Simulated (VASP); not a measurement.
# TaRu (P4/mmm) in VASP: further runs, part 2 of 2

VASP 6.6.1. Earlier steps stand in the parts before.

## Step 3: Single point, r2SCAN (strain -0.030 along x and y, +0.015 along z)

Contents of POSCAR:

```
TaRu
1.0
    3.0913900000      0.0000000000      0.0000000000
    0.0000000000      3.0913900000      0.0000000000
    0.0000000000      0.0000000000      3.2348050000
Ta Ru
1 1
Direct
    0.5000000000      0.5000000000      0.5000000000
    0.0000000000      0.0000000000      0.0000000000
```

Contents of INCAR.step1:

```
PREC = Accurate
ENCUT = 520
ISMEAR = 0
SIGMA = 0.15
LREAL = False
LASPH = True
NELM = 100
NBANDS = 20
GGA = PE
ALGO = Normal
EDIFF = 1E-4
LWAVE = True
LCHARG = False
```

Contents of INCAR.step2:

```
PREC = Accurate
ENCUT = 520
EDIFF = 1E-6
ISMEAR = 0
SIGMA = 0.15
LREAL = False
LASPH = True
NELM = 100
ALGO = Normal
ISIF = 2
LWAVE = False
LCHARG = False
METAGGA = R2SCAN
LMIXTAU = True
NBANDS = 20
ISTART = 1
```

Contents of KPOINTS:

```
regular mesh
0
Gamma
  16 16 16
```

Potentials or basis: VASP PAW PBE potentials, release 64 (Ta_pv, Ru_pv).

Run with:

```sh
cat potpaw_PBE.64/Ta_pv/POTCAR potpaw_PBE.64/Ru_pv/POTCAR > POTCAR
cp INCAR.step1 INCAR
mpirun -np 1 vasp_std > vasp.out
cp INCAR.step2 INCAR
mpirun -np 1 vasp_std > vasp.out
```

OUTCAR:

```text
PREC = Accurate
   ENCUT = 520
   EDIFF = 1E-6
   ISMEAR = 0
   LREAL = False
   LASPH = True
   NELM = 100
   ISIF = 2
   METAGGA = R2SCAN
   ISTART = 1

 ion  position               nearest neighbor table
   1  0.500  0.500  0.500-   2 2.72   2 2.72   2 2.72   2 2.72   2 2.72   2 2.72   2 2.72   2 2.72

   2  0.000  0.000  0.000-   1 2.72   1 2.72   1 2.72   1 2.72   1 2.72   1 2.72   1 2.72   1 2.72

  LATTYP: Found a simple tetragonal cell.
 ALAT       =     3.0913900000
 C/A-ratio  =     1.0463917526

  Lattice vectors:

 A1 = (   3.0913900000,   0.0000000000,   0.0000000000)
 A2 = (   0.0000000000,   3.0913900000,   0.0000000000)
 A3 = (   0.0000000000,   0.0000000000,   3.2348050000)

Analysis of symmetry for initial positions (statically):
=====================================================================
 Subroutine PRICEL returns:
 Original cell was already a primitive cell.

 Routine SETGRP: Setting up the symmetry group for a
 simple tetragonal supercell.

 Subroutine GETGRP returns: Found 16 space group operations
 (whereof 16 operations were pure point group operations)
 out of a pool of 16 trial point group operations.

[... 159 lines left out ...]
  free energy    TOTEN  =       -74.66238162 eV

  energy without entropy =      -74.63768380  energy(sigma->0) =      -74.65003271

 E-fermi :   9.8345     XC(G=0): -14.6288

 val. band max:        9.8342020783   @ k =   0.4375   0.0000   0.3125
 cond. band min:       9.8371437631   @ k =   0.3750   0.1875   0.1250
 fundamental gap:      0.0029416848
 Fermi energy:         9.8345041216

 k-point     1 :       0.0000    0.0000    0.0000
  band No.  band energies     occupation
      1     -34.8556      2.00000
      2     -34.8556      2.00000
      3     -34.8422      2.00000
      4     -26.4588      2.00000
      5     -26.3932      2.00000
      6     -26.3932      2.00000
[... 541 lines left out ...]
     19      18.2533      0.00000
     20      20.0048      0.00000

 [... further k-points ...]

------------------------ aborting loop because EDIFF is reached ----------------------------------------

  FORCE on cell =-STRESS in cart. coord.  units (eV):
  Direction    XX          YY          ZZ          XY          YZ          ZX
  --------------------------------------------------------------------------------------
  -------------------------------------------------------------------------------------
  Total        0.5690107      0.5690107      2.0852909      0.0000000      0.0000000      0.0000000
  in kB       29.4900360     29.4900360    108.0740780      0.0000000      0.0000000      0.0000000
  external PRESSURE =      55.6847167 kB  Pullay stress =       0.0000000 kB

 VOLUME and BASIS-vectors are now :
 -----------------------------------------------------------------------------
  energy-cutoff  :      520.00
  volume of cell :       30.91
      direct lattice vectors                 reciprocal lattice vectors
     3.091390000  0.000000000  0.000000000     0.323479082  0.000000000  0.000000000
     0.000000000  3.091390000  0.000000000     0.000000000  0.323479082  0.000000000
     0.000000000  0.000000000  3.234805000     0.000000000  0.000000000  0.309137645

 POSITION                                       TOTAL-FORCE (eV/Angst)
 -----------------------------------------------------------------------------------
      1.54570      1.54570      1.61740         0.000000      0.000000      0.000000
      0.00000      0.00000      0.00000         0.000000      0.000000      0.000000
 -----------------------------------------------------------------------------------
    total drift:                                0.000000      0.000000     -0.000000

  FREE ENERGIE OF THE ION-ELECTRON SYSTEM (eV)
  ---------------------------------------------------
  free  energy   TOTEN  =       -74.6623816197 eV

  energy  without entropy=      -74.6376837962  energy(sigma->0) =      -74.65003271
```

Run time: 5.1 min. Hardware: 1 thread of Intel Xeon Platinum 8488C (Sapphire Rapids), shared host; peak memory 0.35 GiB.

What came out:

```
Free energy            : -74.6624 eV
Pressure               : 5.6 GPa
Band gap on the k mesh : zero (an odd number of electrons rules out a gap without spin polarisation)
```

Stress tensor (GPa, compression positive):
```
 2.95  0.00  0.00
 0.00  2.95  0.00
 0.00  0.00 10.81
```

Levels at points of the mesh, in eV from the Fermi level:
| k point | band 8 | band 9 | band 10 | band 11 | band 12 | band 13 | band 14 | band 15 | band 16 | band 17 |
| --- | --- | --- | --- | --- | --- | --- | --- | --- | --- | --- |
| (0.00, 0.00, 0.00) | -6.52 | -6.43 | -2.76 | -2.76 | -2.36 | 0.78 | 1.47 | 4.39 | 4.41 | 4.41 |
| (0.50, 0.00, 0.00) | -5.07 | -4.19 | -2.89 | -2.64 | -2.52 | -1.64 | -0.45 | 0.15 | 1.24 | 2.41 |
| (0.50, 0.50, 0.00) | -6.51 | -4.84 | -4.84 | -0.14 | 0.60 | 0.71 | 0.71 | 2.30 | 4.68 | 4.68 |
| (0.00, 0.00, 0.50) | -5.31 | -4.34 | -2.77 | -2.51 | -2.51 | -1.50 | 0.26 | 0.26 | 0.45 | 2.76 |
| (0.50, 0.00, 0.50) | -6.47 | -4.34 | -4.29 | -0.57 | 0.18 | 0.31 | 0.39 | 1.46 | 4.39 | 4.57 |
| (0.50, 0.50, 0.50) | -4.12 | -4.12 | -3.41 | -3.15 | -3.15 | -0.36 | -0.08 | 4.41 | 4.92 | 7.90 |

Caveat: the cell differs from its parent crystal (strain -0.030 along x and y, +0.015 along z); the stress differs along the axes, from 3 to 11 GPa; the PAW data sets were made with another functional, which shifts forces and pressure a little; spin-orbit coupling is left out, which moves the levels of the heavy elements.

## Step 4: Single point, r2SCAN (strain -0.030 along x and y, +0.030 along z)

Edit POSCAR of step 3 so:

```diff
@@ -4,3 +4,3 @@
     0.0000000000      3.0913900000      0.0000000000
-    0.0000000000      0.0000000000      3.2348050000
+    0.0000000000      0.0000000000      3.2826100000
 Ta Ru
```

Contents of INCAR.step1:

```
ALGO     = Normal         # electronic algorithm
EDIFF    = 1E-4           # SCF threshold, eV
ENCUT    = 520            # plane-wave cutoff, eV
GGA      = PE             # functional
ISMEAR   = 0              # smearing method
LASPH    = True           # aspherical terms in the spheres
LCHARG   = False          # write CHGCAR
LREAL    = False          # projectors in reciprocal space
LWAVE    = True           # write WAVECAR
NBANDS   = 20             # bands
NELM     = 80             # most SCF steps
PREC     = Accurate       # precision mode
SIGMA    = 0.15           # smearing width, eV
```

Contents of INCAR.step2:

```
ALGO     = Normal         # electronic algorithm
EDIFF    = 1E-6           # SCF threshold, eV
ENCUT    = 520            # plane-wave cutoff, eV
ISIF     = 2              # what is computed and relaxed
ISMEAR   = 0              # smearing method
ISTART   = 1            
LASPH    = True           # aspherical terms in the spheres
LCHARG   = False          # write CHGCAR
LMIXTAU  = True         
LREAL    = False          # projectors in reciprocal space
LWAVE    = False          # write WAVECAR
METAGGA  = R2SCAN         # meta-GGA
NBANDS   = 20             # bands
NELM     = 80             # most SCF steps
PREC     = Accurate       # precision mode
SIGMA    = 0.15           # smearing width, eV
```

Contents of KPOINTS:

```
k-points
0
Gamma
  16 16 16
```

Run with:

```sh
cat potpaw_PBE.64/Ta_pv/POTCAR potpaw_PBE.64/Ru_pv/POTCAR > POTCAR
cp INCAR.step1 INCAR
mpirun -np 1 vasp_std > vasp.out
cp INCAR.step2 INCAR
mpirun -np 1 vasp_std > vasp.out
```

Wall time 4 min (1 thread of Intel Xeon Platinum 8488C (Sapphire Rapids), shared host); peak memory 0.35 GiB.

It converged, with:

```yaml
Free_energy: -74.6871 eV
Pressure: 1.4 GPa
Band_gap_on_the_k_mesh: zero (an odd number of electrons rules out a gap without spin polarisation)
```

Stress tensor (GPa, compression positive):
```
-0.98  0.00  0.00
 0.00 -0.98  0.00
 0.00  0.00  6.29
```

Levels at points of the mesh, in eV from the Fermi level:
| k point | band 9 | band 10 | band 11 | band 12 | band 13 | band 14 | band 15 | band 16 |
| --- | --- | --- | --- | --- | --- | --- | --- | --- |
| (0.00, 0.00, 0.00) | -6.23 | -2.69 | -2.69 | -2.18 | 0.70 | 1.58 | 4.35 | 4.38 |
| (0.50, 0.00, 0.00) | -4.03 | -2.86 | -2.53 | -2.37 | -1.57 | -0.52 | 0.25 | 1.33 |
| (0.50, 0.50, 0.00) | -4.80 | -4.80 | -0.04 | 0.74 | 0.79 | 0.79 | 2.47 | 4.63 |
| (0.00, 0.00, 0.50) | -4.22 | -2.71 | -2.37 | -2.37 | -1.38 | 0.31 | 0.40 | 0.40 |
| (0.50, 0.00, 0.50) | -4.15 | -4.09 | -0.64 | 0.27 | 0.28 | 0.37 | 1.37 | 4.34 |
| (0.50, 0.50, 0.50) | -4.00 | -3.37 | -3.02 | -3.02 | -0.36 | 0.02 | 4.26 | 4.95 |

Caveat: the cell differs from its parent crystal (strain -0.030 along x and y, +0.030 along z); the stress differs along the axes, from -1 to 6 GPa; the PAW data sets were made with another functional, which shifts forces and pressure a little; spin-orbit coupling is left out, which moves the levels of the heavy elements.

## Step 5: Summary

```tsv
cell	gap on the mesh (eV)	pressure (GPa)
a = 3.139, b = 3.139, c = 3.091 Å, 2 atoms	none	9.9
a = 3.091, b = 3.091, c = 3.235 Å, 2 atoms	none	5.6
a = 3.091, b = 3.091, c = 3.283 Å, 2 atoms	none	1.4
```

Alike in all rows: task single point; level r2SCAN; potentials or basis VASP PAW PBE potentials, release 64 (Ta_pv, Ru_pv); no spin polarisation; k mesh 16 × 16 × 16; cutoff (eV) 520; smearing gaussian 0.15 eV.

Caveats: the PAW data sets were made with another functional, which shifts forces and pressure a little; spin-orbit coupling is left out, which moves the levels of the heavy elements; the cell stands under pressure (at least some runs); the stress differs along the axes, from 3 to 11 GPa (at least some runs); the stress differs along the axes, from -1 to 6 GPa (at least some runs).

Total energies depend on the potentials used, so only differences within one code and one set of settings carry meaning.
